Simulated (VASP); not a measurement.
# Li9Nb8O24 (a cell with a defect) in VASP: a series of runs

Runs on Li9Nb8O24 (a cell with a defect). Level: PBE. Tasks: single point.

Everything below comes from runs of VASP 6.6.1. Logs are shortened: lines on timing, memory, paths and dates and some standing lists are left out, and cuts for length are marked.

### 1 The cell of the first run

The cell holds a defect, 41 atoms: a = 5.550 Å, b = 11.101 Å, c = 11.101 Å, α = 55.75°, β = 55.75°, γ = 55.75°.

### 2 Single point, PBE

Contents of INCAR:

```
SYSTEM = Li9Nb8O24
PREC = Accurate ; ENCUT = 520
EDIFF = 1E-6 ; ISMEAR = -1
SIGMA = 0.01 ; LREAL = Auto
LASPH = .True. ; NELM = 60
ALGO = Normal ; ISIF = 2
LWAVE = .False. ; LCHARG = .False.
GGA = PE ; NELECT = 274.0
NBANDS = 164
```

Contents of KPOINTS:

```
Automatic mesh
0
Gamma
  1 1 1
  0.25 0.25 0.25
```

Contents of POSCAR:

```
Li9Nb8O24
1.0
    2.5949501400      1.4981951600      4.6722232500
   -5.1899002700      2.9963903200      9.3444465000
    0.0000000000     -5.9927806400      9.3444465000
Li Nb O
9 8 24
Direct
    0.6526109689      0.3836214227      0.3735321292
    0.2451849260      0.0930076944      0.0907338775
    0.7327717009      0.3535719248      0.8596153969
    0.2237921062      0.1187645861      0.6063900090
    0.7288283872      0.8664423383      0.3538748913
    0.2268873526      0.6045008968      0.1186673119
    0.7143994226      0.8592625387      0.8698727726
    0.2233961762      0.6057070030      0.6065714547
    1.1526201480      0.2166220459      0.2455883532
    0.9883408965      0.5046378950      0.5029487699
    0.5460009890      0.2522629096      0.2474444283
    1.0261217556      0.5040121500      0.9935509295
    0.5025543200      0.2511197394      0.7478737293
    1.0082669541      0.9856496672      0.5191165803
    0.5057182637      0.7522141999      0.2488899714
    1.0041639880      1.0001857861      0.9977049042
    0.5110962337      0.7489021062      0.7527825890
    0.2826097736      0.3276550960      0.4452425866
    0.6739625002      0.4387623973      0.1496214879
    0.8956053150      0.1256596666      0.3302635414
    0.3812922472      0.0845864752      0.3805082201
    0.7956775560      0.1936354329      0.0700709112
    0.1813415219      0.3955384691      0.1864240822
    0.2832234955      0.3160241554      0.9533166878
    0.6365756792      0.4455114795      0.6423642241
    0.8946238530      0.1393524451      0.8195765437
    0.3966997175      0.0698466191      0.8873292132
    0.7762502754      0.1979844905      0.5690867764
    0.1421301447      0.3907858597      0.6960222496
    0.2827300185      0.8196217807      0.4489292495
    0.6416387529      0.9481612971      0.1409381483
    0.8888440444      0.6416718634      0.3214152697
    0.3757293282      0.5799180555      0.3923782381
    0.7854103746      0.6940065462      0.0719373101
    0.1512328222      0.8923317197      0.1909823633
    0.2830304395      0.8182943135      0.9469640782
    0.6382354244      0.9440873329      0.6445644520
    0.8977102468      0.6384410409      0.8203790522
    0.4041926408      0.5686671412      0.8867351393
    0.7754025209      0.6979790924      0.5722765951
    0.1425080128      0.8898739759      0.6983990962
```

Potentials or basis: VASP PAW PBE potentials, release 64 (Li_sv, Nb_sv, O).

Command:

```sh
> cat potpaw_PBE.64/Li_sv/POTCAR potpaw_PBE.64/Nb_sv/POTCAR potpaw_PBE.64/O/POTCAR > POTCAR
> mpirun -np 1 vasp_std > vasp.out
```

OUTCAR:

```text
SYSTEM = Li9Nb8O24
   PREC = Accurate
   ENCUT = 520
   EDIFF = 1E-6
   ISMEAR = -1
   LREAL = Auto
   LASPH = .True.
   NELM = 60
   ISIF = 2
   GGA = PE
   NELECT = 274.0

 ion  position               nearest neighbor table
   1  0.653  0.384  0.374-  33 1.88  18 2.07  28 2.12  19 2.15   9 2.43
   2  0.245  0.093  0.091-  31 2.03  27 2.04  35 2.08  24 2.12  22 2.18   9 2.44
   3  0.733  0.354  0.860-  29 2.05  22 2.07  39 2.10  26 2.23  25 2.28
   4  0.224  0.119  0.606-  18 2.05  26 2.06  37 2.09
   5  0.729  0.866  0.354-  35 2.06  40 2.12  21 2.14  31 2.24
   6  0.227  0.605  0.119-  32 2.04  36 2.11  23 2.12  19 2.18
   7  0.714  0.859  0.870-  27 2.02  34 2.03  41 2.12  36 2.27
   8  0.223  0.606  0.607-  25 2.05  30 2.09  38 2.11  33 2.16  29 2.22  40 2.27
   9  0.153  0.217  0.246-  20 1.73  23 1.78  21 1.89   1 2.43  11 2.44   2 2.44  14 2.69
  10  0.988  0.505  0.503-  25 1.88  32 1.88  18 1.89  40 2.14  29 2.17  33 2.17
  11  0.546  0.252  0.247-  22 1.89  21 1.94  23 1.95  20 2.02  19 2.06  18 2.18   9 2.44
  12  0.026  0.504  0.994-  38 1.88  24 1.89  19 1.93  39 2.06  34 2.14  23 2.19
  13  0.503  0.251  0.748-  28 1.87  29 1.88  27 1.90  25 2.14  26 2.17  24 2.22
  14  0.008  0.986  0.519-  30 1.86  37 1.87  20 1.98  41 2.01  28 2.18  21 2.22   9 2.69
  15  0.506  0.752  0.249-  33 1.88  34 1.88  35 1.89  32 2.13  31 2.15  30 2.18
  16  0.004  0.000  0.998-  26 1.88  36 1.89  31 1.89  27 2.16  35 2.16  22 2.17
  17  0.511  0.749  0.753-  40 1.88  39 1.89  41 1.93  37 2.11  38 2.12  36 2.13
  18  0.283  0.328  0.445-  10 1.89   4 2.05   1 2.07  11 2.18
  19  0.674  0.439  0.150-  12 1.93  11 2.06   1 2.15   6 2.18
  20  0.896  0.126  0.330-   9 1.73  14 1.98  11 2.02
  21  0.381  0.085  0.381-   9 1.89  11 1.94   5 2.14  14 2.22
  22  0.796  0.194  0.070-  11 1.89   3 2.07  16 2.17   2 2.18
  23  0.181  0.396  0.186-   9 1.78  11 1.95   6 2.12  12 2.19
  24  0.283  0.316  0.953-  12 1.89   2 2.12  13 2.22
  25  0.637  0.446  0.642-  10 1.88   8 2.05  13 2.14   3 2.28
  26  0.895  0.139  0.820-  16 1.88   4 2.06  13 2.17   3 2.23
  27  0.397  0.070  0.887-  13 1.90   7 2.02   2 2.04  16 2.16
  28  0.776  0.198  0.569-  13 1.87   1 2.12  14 2.18
  29  0.142  0.391  0.696-  13 1.88   3 2.05  10 2.17   8 2.22
  30  0.283  0.820  0.449-  14 1.86   8 2.09  15 2.18
  31  0.642  0.948  0.141-  16 1.89   2 2.03  15 2.15   5 2.24
  32  0.889  0.642  0.321-  10 1.88   6 2.04  15 2.13
  33  0.376  0.580  0.392-   1 1.88  15 1.88   8 2.16  10 2.17
  34  0.785  0.694  0.072-  15 1.88   7 2.03  12 2.14
  35  0.151  0.892  0.191-  15 1.89   5 2.06   2 2.08  16 2.16
  36  0.283  0.818  0.947-  16 1.89   6 2.11  17 2.13   7 2.27
  37  0.638  0.944  0.645-  14 1.87   4 2.09  17 2.11
  38  0.898  0.638  0.820-  12 1.88   8 2.11  17 2.12
  39  0.404  0.569  0.887-  17 1.89  12 2.06   3 2.10
  40  0.775  0.698  0.572-  17 1.88   5 2.12  10 2.14   8 2.27
  41  0.143  0.890  0.698-  17 1.93  14 2.01   7 2.12

  LATTYP: Found a base centered monoclinic cell.
 ALAT       =    15.1977748256
 B/A-ratio  =     0.6829815986
 C/A-ratio  =     0.3652177898
 COS(beta)  =    -0.0918250328

  Lattice vectors:

 A1 = (   7.7848504100,  -1.4981951600,  -4.6722232500)
 A2 = (   2.5949501400,   7.4909758000,  -4.6722232500)
 A3 = (   2.5949501400,   1.4981951600,   4.6722232500)

Analysis of symmetry for initial positions (statically):
=====================================================================
 Subroutine PRICEL returns:
 Original cell was already a primitive cell.

 Routine SETGRP: Setting up the symmetry group for a
 base centered monoclinic supercell.

 Subroutine GETGRP returns: Found  1 space group operations
 (whereof  1 operations were pure point group operations)
 out of a pool of  4 trial point group operations.

The static configuration has the point symmetry C_1 .

Analysis of symmetry for dynamics (positions and initial velocities):
=====================================================================
 Subroutine PRICEL returns:
 Original cell was already a primitive cell.

 Routine SETGRP: Setting up the symmetry group for a
 base centered monoclinic supercell.

 Subroutine GETGRP returns: Found  1 space group operations
 (whereof  1 operations were pure point group operations)
 out of a pool of  4 trial point group operations.

The dynamic configuration has the point symmetry C_1 .

 Subroutine INISYM returns: Found  1 space group operations
 (whereof  1 operations are pure point group operations),
 and found     1 'primitive' translations

----------------------------------------------------------------------------------------

                                     Primitive cell

  volume of cell :     435.9455

  direct lattice vectors                    reciprocal lattice vectors
     2.594950140  1.498195160  4.672223250     0.192681930  0.111244964  0.071343623
    -5.189900270  2.996390320  9.344446500    -0.096340965  0.055622482  0.035671811
[... 64 lines left out ...]
   NGXF,Y,Z  is equivalent  to a cutoff of  25.16, 25.16, 25.16 a.u.
 SYSTEM =  Li9Nb8O24
   PREC   = accura    normal or accurate (medium, high low for compatibility)
   ISTART =      0    job   : 0-new  1-cont  2-samecut
   ICHARG =      2    charge: 1-file 2-atom 10-const
   ISPIN  =      1    spin polarized calculation?
   LNONCOLLINEAR =      F non collinear calculations
   LSORBIT =      F    spin-orbit coupling
   LASPH  =      T    aspherical Exc in radial PAW
   ENCUT  =  520.0 eV  38.22 Ry    6.18 a.u.  10.32 20.64 20.64*2*pi/ulx,y,z
   NELM   =     60;   NELMIN=  2; NELMDL= -5     # of ELM steps
   EDIFF  = 0.1E-05   stopping-criterion for ELM
   LREAL  =      T    real-space projection
   EDIFFG = 0.1E-04   stopping-criterion for IOM
   NSW    =      0    number of steps for IOM
   IBRION =     -1    ionic relax: 0-MD 1-quasi-New 2-CG
   NFREE  =      0    steps in history (QN), initial steepest desc. (CG)
   ISIF   =      2    stress and relaxation
   ISYM   =      2    0-nonsym 1-usesym 2-fastsym
   POTIM  = 0.5000    time-step for ionic-motion
   TEBEG  =    0.0;   TEEND  =   0.0 temperature during run
   PSTRESS=    0.0 pullay stress
   NELECT =     274.0000    total number of electrons
   NUPDOWN=      -1.0000    fix difference up-down
   EMIN   =  10.00;   EMAX   =-10.00  energy-range for DOS
   EFERMI =   0.00;   METHOD = LEGACY
   ISMEAR =    -1;   SIGMA  =   0.01  broadening in eV -4-tet -1-fermi 0-gaus
   EFERMI_NEDOS =   21; number of points for ismear=-14 and -15
   IALGO  =     38    algorithm
   IMIX   =      4    mixing-type and parameters
     AMIX     =   0.40;   BMIX     =  1.00
     AMIX_MAG =   1.60;   BMIX_MAG =  1.00
  volume/ion in A,a.u.               =      10.63        71.75
  Fermi-wavevector in a.u.,A,eV,Ry     =   1.402322  2.650003 26.755935  1.966506
  Thomas-Fermi vector in A             =   2.525095
   LORBIT       =      0    0 simple, 1 ext, 2 COOP (PROOUT), +10 PAW based schemes
   GGA     = PE    functional components
   LHFCALC =     F    Hartree Fock is set to
   AEXX    =    0.0000 exact exchange contribution
   IVDW    =     0    specifies the selected vdW correction
   LEPSILON=     F    determine dielectric tensor
   LRPA    =     F    only Hartree local field effects (RPA)
 non-spin polarized calculation
  energy-cutoff  :      520.00
  volume of cell :      435.95
 maximum number of plane-waves:     11741
 NGX is ok and might be reduce to    42
   NGX = 21   NGY = 41   NGZ = 41

 number of electron     274.0000018 magnetization

 Free energy of the ion-electron system (eV)
  ---------------------------------------------------
  ext. energy  EPLUGINS =         0.00000000
  ---------------------------------------------------
  free energy    TOTEN  =      -328.63127083 eV

  energy without entropy =     -328.63127083  energy(sigma->0) =     -328.63127083

 E-fermi :   3.7562     XC(G=0): -10.6960

 val. band max:        3.4312014724   @ k =   0.2500   0.2500   0.2500
 cond. band min:       6.9406291548   @ k =   0.2500   0.2500   0.2500
 fundamental gap:      3.5094276824
 Fermi energy:         3.7562219522

 k-point     1 :       0.2500    0.2500    0.2500
  band No.  band energies     occupation
      1     -50.9286      2.00000
      2     -50.8557      2.00000
      3     -50.8442      2.00000
      4     -50.7988      2.00000
      5     -50.7354      2.00000
      6     -50.7167      2.00000
[... 141 lines left out ...]
    148       7.9590      0.00000
    149       7.9938      0.00000
 [bands above 149 left out]

------------------------ aborting loop because EDIFF is reached ----------------------------------------

  FORCE on cell =-STRESS in cart. coord.  units (eV):
  Direction    XX          YY          ZZ          XY          YZ          ZX
  --------------------------------------------------------------------------------------
  -------------------------------------------------------------------------------------
  Total       -5.8102617     -5.2262736     -3.7789185      0.4655681      2.4362740      0.6733399
  in kB      -21.3537445    -19.2074843    -13.8881973      1.7110456      8.9537399      2.4746438
  external PRESSURE =     -18.1498087 kB  Pullay stress =       0.0000000 kB

 VOLUME and BASIS-vectors are now :
 -----------------------------------------------------------------------------
  energy-cutoff  :      520.00
  volume of cell :      435.95
      direct lattice vectors                 reciprocal lattice vectors
     2.594950140  1.498195160  4.672223250     0.192681930  0.111244964  0.071343623
    -5.189900270  2.996390320  9.344446500    -0.096340965  0.055622482  0.035671811
     0.000000000 -5.992780640  9.344446500     0.000000000 -0.111244964  0.035671811

 POSITION                                       TOTAL-FORCE (eV/Angst)
 -----------------------------------------------------------------------------------
     -0.29746     -0.11128     10.12433         0.192763     -0.057753      0.160871
      0.15354      0.10227      2.86252         0.008423      0.023741     -0.149793
      0.06650     -2.99421     14.76024        -0.013349     -0.011309      0.021669
     -0.03565     -2.94281      7.82177        -0.008240     -0.012963     -0.000330
     -2.60548      1.56743     14.80844        -0.021610     -0.013515      0.011200
     -2.54854      1.44009      7.81768        -0.014257      0.010301      0.013863
[... 33 lines left out ...]
     -1.61031     -0.17641     15.49269        -0.002483     -0.016775      0.002244
     -4.24856     -1.30544     15.50736        -0.005901      0.004964      0.008802
 -----------------------------------------------------------------------------------
    total drift:                                0.018433     -0.001740      0.006657

  FREE ENERGIE OF THE ION-ELECTRON SYSTEM (eV)
  ---------------------------------------------------
  free  energy   TOTEN  =      -328.6312708339 eV

  energy  without entropy=     -328.6312708339  energy(sigma->0) =     -328.63127083
```

It took 2.7 min on 1 thread of Intel Xeon 6975P-C (Granite Rapids), shared host; peak memory 0.63 GiB.

What came out:

* Free energy: -328.6313 eV
* Largest force: 0.784 eV/Å

Forces in eV/Å, atoms in the order of the input:
```
Li   0.193 -0.058  0.161
Li   0.008  0.024 -0.150
Li  -0.013 -0.011  0.022
Li  -0.008 -0.013  0.000
Li  -0.022 -0.014  0.011
Li  -0.014  0.010  0.014
Li  -0.027  0.004  0.006
Li  -0.005  0.003  0.020
Li   0.331  0.513 -0.492
Nb   0.026  0.017  0.045
Nb  -0.053 -0.028  0.080
Nb  -0.033  0.025  0.059
Nb  -0.010  0.010  0.056
Nb  -0.025  0.021  0.063
Nb  -0.014 -0.030  0.041
Nb  -0.014 -0.025  0.020
Nb   0.001  0.024  0.045
O    0.010 -0.012  0.030
O    0.020 -0.021  0.013
O   -0.012 -0.114 -0.130
O   -0.037 -0.011 -0.035
O   -0.030 -0.060 -0.002
O   -0.061  0.010  0.049
O   -0.011 -0.053  0.025
O    0.017 -0.007  0.013
O   -0.028 -0.014  0.002
O   -0.043 -0.028  0.011
O   -0.005 -0.044 -0.004
O   -0.013  0.005  0.021
O   -0.008  0.004  0.004
O   -0.020 -0.012 -0.008
O   -0.003 -0.016  0.002
O    0.001 -0.016  0.004
O   -0.016 -0.012  0.006
O    0.008 -0.009 -0.015
O   -0.033 -0.004  0.006
O    0.004 -0.031  0.004
O   -0.024 -0.003 -0.009
O   -0.030 -0.013  0.000
O   -0.002 -0.017  0.002
O   -0.006  0.005  0.009
```

Levels at points of the mesh, in eV from the Fermi level:
| k point | band 133 | band 134 | band 135 | band 136 | band 137 | band 138 | band 139 | band 140 | band 141 | band 142 |
| --- | --- | --- | --- | --- | --- | --- | --- | --- | --- | --- |
| (0.25, 0.25, 0.25) | -0.50 | -0.46 | -0.41 | -0.39 | -0.33 | 3.18 | 3.29 | 3.36 | 3.45 | 3.51 |

Caveat: the k points lie up to 1.14 Å⁻¹ apart; the cell carries a net charge on a neutralising background, which shifts energy and pressure; the cell is charged against a uniform background, so pressure and absolute levels hang on convention; the cutoff is under 1.25 times the usual one of these potentials, so pressure, stress and relaxed cells hold a basis-set (Pulay) error.

### 3 Single point, PBE

Contents of INCAR:

```
SYSTEM = Li9Nb8O24
PREC = Accurate ; ENCUT = 520
EDIFF = 1E-7 ; ISMEAR = -1
SIGMA = 0.01 ; LREAL = Auto
LASPH = .TRUE. ; NELM = 60
ALGO = Normal ; ISIF = 2
LWAVE = .FALSE. ; LCHARG = .TRUE.
GGA = PE ; LELF = .TRUE.
LVHAR = .TRUE. ; NELECT = 274.0
NBANDS = 164
```

KPOINTS is that of step 2.

Contents of POSCAR:

```
Li9Nb8O24
1.0
    2.5949501400      1.4981951600      4.6722232500
   -5.1899002700      2.9963903200      9.3444465000
    0.0000000000     -5.9927806400      9.3444465000
Li Nb O
9 8 24
Direct
    0.7378317558      0.3671443609      0.3658591739
    0.1835786232      0.0924916374      0.0974076454
    0.7291501453      0.3583079009      0.8646990197
    0.2227113577      0.1106608680      0.6120261115
    0.7259939029      0.8626639717      0.3619100475
    0.2224835894      0.6104377072      0.1131580671
    0.7204894100      0.8621489552      0.8632976646
    0.2262556491      0.6092155848      0.6104331227
    1.3454249723      0.1685376741      0.1672550519
    0.9963225347      0.5040207258      0.5038845245
    0.5192078095      0.2570163796      0.2598556685
    1.0102493115      0.5039136508      0.9991079223
    0.4997969909      0.2512306988      0.7518250604
    1.0104414828      0.9973708546      0.5052933012
    0.5006562785      0.7501148148      0.2528768654
    0.9983450443      0.9986281706      0.9982472005
    0.5080616441      0.7497908307      0.7511860944
    0.2878378420      0.3206735702      0.4495444778
    0.6491005316      0.4488042918      0.1424979758
    0.9252480322      0.1396754221      0.3129213831
    0.3960519642      0.0773232777      0.3864853389
    0.7699059965      0.1896222706      0.0799913767
    0.1669829432      0.3838034082      0.1943413124
    0.2791264813      0.3141138012      0.9574214111
    0.6452396986      0.4439017566      0.6426335538
    0.8917987655      0.1387819214      0.8203554736
    0.3814084945      0.0724813593      0.8906846628
    0.7766884863      0.1948293500      0.5744808489
    0.1422798284      0.3918772914      0.6986072951
    0.2850250195      0.8219696897      0.4451122586
    0.6225197565      0.9559645602      0.1392101748
    0.8929796636      0.6391314920      0.3234201855
    0.3933815281      0.5717301484      0.3921052888
    0.7891849722      0.6929698967      0.0742899537
    0.1457310662      0.8853441514      0.1942352462
    0.2795039972      0.8193151536      0.9452621198
    0.6508125496      0.9448879288      0.6382550080
    0.8963527288      0.6392443913      0.8219321417
    0.3981135753      0.5707575722      0.8880767737
    0.7848781369      0.6945857230      0.5715764965
    0.1508520139      0.8910464969      0.6930722322
```

Potentials or basis: VASP PAW PBE potentials, release 64 (Li_sv, Nb_sv, O).

Command:

```sh
> cat potpaw_PBE.64/Li_sv/POTCAR potpaw_PBE.64/Nb_sv/POTCAR potpaw_PBE.64/O/POTCAR > POTCAR
> mpirun -np 1 vasp_std > vasp.out
```

It took 3.1 min on 1 thread of Intel Xeon 6975P-C (Granite Rapids), shared host; peak memory 0.63 GiB.

Results (log left out):

| Item | Value |
| --- | --- |
| Free energy | -329.3736 eV |
| Largest force | 0.048 eV/Å |

Forces on the atoms (eV/Å):
```
Li   0.001  0.002 -0.009
Li   0.007 -0.005  0.010
Li   0.000 -0.001 -0.005
Li  -0.001 -0.002  0.000
Li   0.000 -0.001 -0.007
Li   0.000 -0.002  0.000
Li   0.003  0.001 -0.005
Li  -0.001 -0.001 -0.002
Li  -0.006 -0.002  0.011
Nb   0.004 -0.015  0.021
Nb   0.007  0.009  0.026
Nb   0.000 -0.001  0.028
Nb   0.012 -0.010  0.034
Nb   0.002  0.008  0.031
Nb  -0.002  0.004  0.035
Nb   0.001 -0.001  0.021
Nb  -0.008  0.005  0.047
O   -0.004  0.012 -0.013
O    0.013 -0.003 -0.013
O   -0.012 -0.008 -0.016
O   -0.013  0.001 -0.001
O   -0.006 -0.016  0.000
O    0.007  0.005  0.000
O    0.000  0.011 -0.014
O    0.009  0.006 -0.009
O   -0.012 -0.001 -0.017
O   -0.013  0.009 -0.004
O    0.009 -0.010 -0.008
O   -0.001  0.017 -0.008
O   -0.006  0.006 -0.012
O    0.011 -0.006 -0.018
O   -0.012  0.000 -0.012
O   -0.008 -0.004 -0.003
O    0.008 -0.008 -0.010
O    0.004  0.008 -0.003
O    0.004  0.013 -0.019
O    0.009 -0.012 -0.018
O   -0.010 -0.004 -0.014
O   -0.015 -0.005 -0.010
O    0.010 -0.010 -0.008
O    0.005  0.009 -0.008
```

Levels at points of the mesh, in eV from the Fermi level:
| k point | band 135 | band 136 | band 137 | band 138 | band 139 | band 140 |
| --- | --- | --- | --- | --- | --- | --- |
| (0.25, 0.25, 0.25) | -0.43 | -0.38 | -0.35 | 3.21 | 3.31 | 3.37 |

Caveat: the k points lie up to 1.14 Å⁻¹ apart; the cell carries a net charge on a neutralising background, which shifts energy and pressure; the cell is charged against a uniform background, so pressure and absolute levels hang on convention; the cutoff is under 1.25 times the usual one of these potentials, so pressure, stress and relaxed cells hold a basis-set (Pulay) error.
